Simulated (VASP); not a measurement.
# SnF4 (I4mm) in VASP: a series of runs, part 2 of 2

VASP 6.6.1. Earlier steps stand in the parts before.

**3. Single point, r2SCAN**

File POSCAR:

```
SnF4
1.0
   -2.0250000000      2.0250000000      3.9650000000
    2.0250000000     -2.0250000000      3.9650000000
    2.0250000000      2.0250000000     -3.9650000000
Sn F
1 4
Direct
    0.0157629256      0.0157629256      0.0000000000
    0.2370000000      0.2370000000      0.0000000000
    0.7630000000      0.7630000000      0.0000000000
    0.5000000000      0.0000000000      0.5000000000
    0.0000000000      0.5000000000      0.5000000000
```

File INCAR.step1:

```
PREC     = Accurate       # precision mode
ENCUT    = 520            # plane-wave cutoff, eV
ISMEAR   = 0              # smearing method
SIGMA    = 0.05           # smearing width, eV
LREAL    = F              # projectors in reciprocal space
LASPH    = T              # aspherical terms in the spheres
NELM     = 100            # most SCF steps
NBANDS   = 29             # bands
GGA      = PE             # functional
ALGO     = Normal         # electronic algorithm
EDIFF    = 1E-4           # SCF threshold, eV
LWAVE    = T              # write WAVECAR
LCHARG   = F              # write CHGCAR
```

File INCAR.step2:

```
PREC     = Accurate       # precision mode
ENCUT    = 520            # plane-wave cutoff, eV
EDIFF    = 1E-7           # SCF threshold, eV
ISMEAR   = 0              # smearing method
SIGMA    = 0.05           # smearing width, eV
LREAL    = F              # projectors in reciprocal space
LASPH    = T              # aspherical terms in the spheres
NELM     = 100            # most SCF steps
ALGO     = Normal         # electronic algorithm
ISIF     = 2              # what is computed and relaxed
LWAVE    = F              # write WAVECAR
LCHARG   = F              # write CHGCAR
METAGGA  = R2SCAN         # meta-GGA
LMIXTAU  = T            
NBANDS   = 29             # bands
ISTART   = 1
```

File KPOINTS:

```
regular mesh
0
Gamma
  8 8 8
```

Potentials or basis: VASP PAW PBE potentials, release 64 (Sn_d, F).

Started as:

```bash
$ cat potpaw_PBE.64/Sn_d/POTCAR potpaw_PBE.64/F/POTCAR > POTCAR
$ cp INCAR.step1 INCAR
$ mpirun -np 1 vasp_std > vasp.out
$ cp INCAR.step2 INCAR
$ mpirun -np 1 vasp_std > vasp.out
```

OUTCAR:

```text
PREC = Accurate
   ENCUT = 520
   EDIFF = 1E-7
   ISMEAR = 0
   LREAL = F
   LASPH = T
   NELM = 100
   ISIF = 2
   METAGGA = R2SCAN
   ISTART = 1

 ion  position               nearest neighbor table
   1  0.016  0.016  0.000-   2 1.75   3 2.00   4 2.03   5 2.03   5 2.03   4 2.03
   2  0.237  0.237  0.000-   1 1.75
   3  0.763  0.763  0.000-   1 2.00
   4  0.500  0.000  0.500-   1 2.03   1 2.03
   5  0.000  0.500  0.500-   1 2.03   1 2.03

  LATTYP: Found a body centered tetragonal cell.
 ALAT       =     4.0500000000
 C/A-ratio  =     1.9580246914

  Lattice vectors:

 A1 = (  -2.0250000000,   2.0250000000,   3.9650000000)
 A2 = (   2.0250000000,  -2.0250000000,   3.9650000000)
 A3 = (   2.0250000000,   2.0250000000,  -3.9650000000)

Analysis of symmetry for initial positions (statically):
=====================================================================
 Subroutine PRICEL returns:
 Original cell was already a primitive cell.

 Routine SETGRP: Setting up the symmetry group for a
 body centered tetragonal supercell.

 Subroutine GETGRP returns: Found  8 space group operations
 (whereof  8 operations were pure point group operations)
 out of a pool of 16 trial point group operations.

The static configuration has the point symmetry C_4v.

Analysis of symmetry for dynamics (positions and initial velocities):
=====================================================================
 Subroutine PRICEL returns:
 Original cell was already a primitive cell.

 Routine SETGRP: Setting up the symmetry group for a
 body centered tetragonal supercell.

 Subroutine GETGRP returns: Found  8 space group operations
 (whereof  8 operations were pure point group operations)
 out of a pool of 16 trial point group operations.

The dynamic configuration has the point symmetry C_4v.

 Subroutine INISYM returns: Found  8 space group operations
 (whereof  8 operations are pure point group operations),
 and found     1 'primitive' translations

----------------------------------------------------------------------------------------

                                     Primitive cell

  volume of cell :      65.0359

  direct lattice vectors                    reciprocal lattice vectors
    -2.025000000  2.025000000  3.965000000     0.000000000  0.246913580  0.126103405
     2.025000000 -2.025000000  3.965000000     0.246913580  0.000000000  0.126103405
     2.025000000  2.025000000 -3.965000000     0.246913580  0.246913580  0.000000000

  length of vectors
     4.891060723  4.891060723  4.891060723     0.277251483  0.277251483  0.349188534

  position of ions in fractional coordinates (direct lattice)
     0.015762926  0.015762926  0.000000000
     0.237000000  0.237000000  0.000000000
     0.763000000  0.763000000  0.000000000
     0.500000000  0.000000000  0.500000000
     0.000000000  0.500000000  0.500000000

  ion indices of the primitive-cell ions
   primitive index   ion index
                 1           1
                 2           2
                 3           3
                 4           4
                 5           5

----------------------------------------------------------------------------------------

 KPOINTS: regular mesh

Automatic generation of k-mesh.
 Grid dimensions read from file:
 generate k-points for:    8    8    8

 Generating k-lattice:

  Cartesian coordinates                     Fractional coordinates (reciprocal lattice)
     0.000000000  0.030864198  0.015762926     0.125000000  0.000000000 -0.000000000
     0.030864198  0.000000000  0.015762926     0.000000000  0.125000000 -0.000000000
     0.030864198  0.030864198  0.000000000     0.000000000  0.000000000  0.125000000

  Length of vectors
     0.034656435  0.034656435  0.043648567

  Shift w.r.t. Gamma in fractional coordinates (k-lattice)
     0.000000000  0.000000000  0.000000000

 Subroutine IBZKPT returns following result:
 ===========================================

 Found     59 irreducible k-points:

 Following reciprocal coordinates:
            Coordinates               Weight
  0.000000  0.000000  0.000000      1.000000
  0.125000 -0.000000  0.000000      8.000000
  0.250000 -0.000000  0.000000      8.000000
  0.375000  0.000000  0.000000      8.000000
  0.500000 -0.000000  0.000000      4.000000
  0.125000  0.125000  0.000000      8.000000
[... 16 lines left out ...]
  0.250000  0.125000  0.125000     16.000000
  0.375000  0.125000  0.125000      8.000000
 [... further k-points ...]
   k-points           NKPTS =     59   k-points in BZ     NKDIM =     59   number of bands    NBANDS=     29
   number of dos      NEDOS =    301   number of ions     NIONS =      5
   total plane-waves  NPLWV =  46656
   dimension x,y,z NGX =    36 NGY =   36 NGZ =   36
   dimension x,y,z NGXF=    72 NGYF=   72 NGZF=   72
   ions per type =               1   4
   NGX,Y,Z   is equivalent  to a cutoff of  12.24, 12.24, 12.24 a.u.
   NGXF,Y,Z  is equivalent  to a cutoff of  24.47, 24.47, 24.47 a.u.
 SYSTEM =  unknown system
   PREC   = accura    normal or accurate (medium, high low for compatibility)
   ISTART =      1    job   : 0-new  1-cont  2-samecut
   ICHARG =      0    charge: 1-file 2-atom 10-const
   ISPIN  =      1    spin polarized calculation?
   LNONCOLLINEAR =      F non collinear calculations
   LSORBIT =      F    spin-orbit coupling
   LASPH  =      T    aspherical Exc in radial PAW
   ENCUT  =  520.0 eV  38.22 Ry    6.18 a.u.   9.09  9.09  9.09*2*pi/ulx,y,z
   NELM   =    100;   NELMIN=  2; NELMDL=  0     # of ELM steps
   EDIFF  = 0.1E-06   stopping-criterion for ELM
   LREAL  =      F    real-space projection
   EDIFFG = 0.1E-05   stopping-criterion for IOM
   NSW    =      0    number of steps for IOM
   IBRION =     -1    ionic relax: 0-MD 1-quasi-New 2-CG
   NFREE  =      0    steps in history (QN), initial steepest desc. (CG)
   ISIF   =      2    stress and relaxation
   ISYM   =      2    0-nonsym 1-usesym 2-fastsym
   POTIM  = 0.5000    time-step for ionic-motion
   TEBEG  =    0.0;   TEEND  =   0.0 temperature during run
   PSTRESS=    0.0 pullay stress
   NELECT =      42.0000    total number of electrons
   NUPDOWN=      -1.0000    fix difference up-down
   EMIN   =  10.00;   EMAX   =-10.00  energy-range for DOS
   EFERMI =   0.00;   METHOD = LEGACY
   ISMEAR =     0;   SIGMA  =   0.05  broadening in eV -4-tet -1-fermi 0-gaus
   EFERMI_NEDOS =   21; number of points for ismear=-14 and -15
   IALGO  =     38    algorithm
   IMIX   =      4    mixing-type and parameters
     AMIX     =   0.40;   BMIX     =  1.00
     AMIX_MAG =   1.60;   BMIX_MAG =  1.00
  volume/ion in A,a.u.               =      13.01        87.78
  Fermi-wavevector in a.u.,A,eV,Ry     =   1.415056  2.674067 27.244067  2.002382
  Thomas-Fermi vector in A             =   2.536534
   LORBIT       =      0    0 simple, 1 ext, 2 COOP (PROOUT), +10 PAW based schemes
   METAGGA = R2SCAN    functional components
   LHFCALC =     F    Hartree Fock is set to
   AEXX    =    0.0000 exact exchange contribution
   IVDW    =     0    specifies the selected vdW correction
   LEPSILON=     F    determine dielectric tensor
   LRPA    =     F    only Hartree local field effects (RPA)
 non-spin polarized calculation
 Gauss-broadening in eV      SIGMA  =   0.05
  energy-cutoff  :      520.00
  volume of cell :       65.04
 maximum number of plane-waves:      1784
   NGX = 19   NGY = 19   NGZ = 19

 number of electron      42.0000029 magnetization

 Free energy of the ion-electron system (eV)
  ---------------------------------------------------
  ext. energy  EPLUGINS =         0.00000000
  ---------------------------------------------------
  free energy    TOTEN  =       -49.65419793 eV

  energy without entropy =      -49.65419793  energy(sigma->0) =      -49.65419793

 E-fermi :  -0.1958     XC(G=0): -10.3367

 val. band max:       -0.4395551573   @ k =   0.5000   0.5000   0.0000
 cond. band min:       3.7010243897   @ k =   0.0000   0.0000   0.0000
 fundamental gap:      4.1405795470
 Fermi energy:        -0.1958133909

 k-point     1 :       0.0000    0.0000    0.0000
  band No.  band energies     occupation
      1     -23.9543      2.00000
      2     -23.9537      2.00000
      3     -23.7726      2.00000
      4     -21.1503      2.00000
      5     -20.0416      2.00000
      6     -19.9003      2.00000
[... 757 lines left out ...]
     28      16.4615      0.00000
     29      17.3639      0.00000

 [... further k-points ...]
[... 5 lines left out ...]
  --------------------------------------------------------------------------------------
  -------------------------------------------------------------------------------------
  Total        0.9010034      0.9010034      5.1123406      0.0000000      0.0000000      0.0000000
  in kB       22.1964627     22.1964627    125.9438964      0.0000000      0.0000000      0.0000000
  external PRESSURE =      56.7789406 kB  Pullay stress =       0.0000000 kB

 VOLUME and BASIS-vectors are now :
 -----------------------------------------------------------------------------
  energy-cutoff  :      520.00
  volume of cell :       65.04
      direct lattice vectors                 reciprocal lattice vectors
    -2.025000000  2.025000000  3.965000000     0.000000000  0.246913580  0.126103405
     2.025000000 -2.025000000  3.965000000     0.246913580  0.000000000  0.126103405
     2.025000000  2.025000000 -3.965000000     0.246913580  0.246913580  0.000000000

 POSITION                                       TOTAL-FORCE (eV/Angst)
 -----------------------------------------------------------------------------------
      0.00000      0.00000      0.12500         0.000000      0.000000     -6.657152
      0.00000      0.00000      1.87941        -0.000000     -0.000000      4.987028
      0.00000      0.00000      6.05059        -0.000000     -0.000000      1.591554
      0.00000      2.02500      0.00000        -0.000000     -0.000000      0.039285
      2.02500      0.00000      0.00000        -0.000000     -0.000000      0.039285
 -----------------------------------------------------------------------------------
    total drift:                               -0.000002     -0.000002      0.004192

  FREE ENERGIE OF THE ION-ELECTRON SYSTEM (eV)
  ---------------------------------------------------
  free  energy   TOTEN  =       -49.6541979312 eV

  energy  without entropy=      -49.6541979312  energy(sigma->0) =      -49.65419793
```

Run time: 3.1 min. Hardware: 1 thread of Intel Xeon 6975P-C (Granite Rapids), shared host; peak memory 0.27 GiB.

Results:

```yaml
Free_energy: -49.6542 eV
Pressure: 5.7 GPa
Largest_force: 6.657 eV/Å
Band_gap_on_the_k_mesh: 4.14 eV (least direct gap 4.28 eV)
```

Forces in eV/Å, atoms in the order of the input:
```
Sn   0.000  0.000 -6.657
F    0.000  0.000  4.987
F    0.000  0.000  1.592
F    0.000  0.000  0.039
F    0.000  0.000  0.039
```

Stress tensor (GPa, compression positive):
```
 2.22  0.00  0.00
 0.00  2.22  0.00
 0.00  0.00 12.59
```

Caveat: the cell differs from its parent crystal (all Sn atoms moved +0.125 Å, as atom 1 towards its neighbour atom 2 (F) at 1.879 Å); the stress differs along the axes, from 2 to 13 GPa; the PAW data sets were made with another functional, which shifts forces and pressure a little; spin-orbit coupling is left out, which moves the levels of the heavy elements.
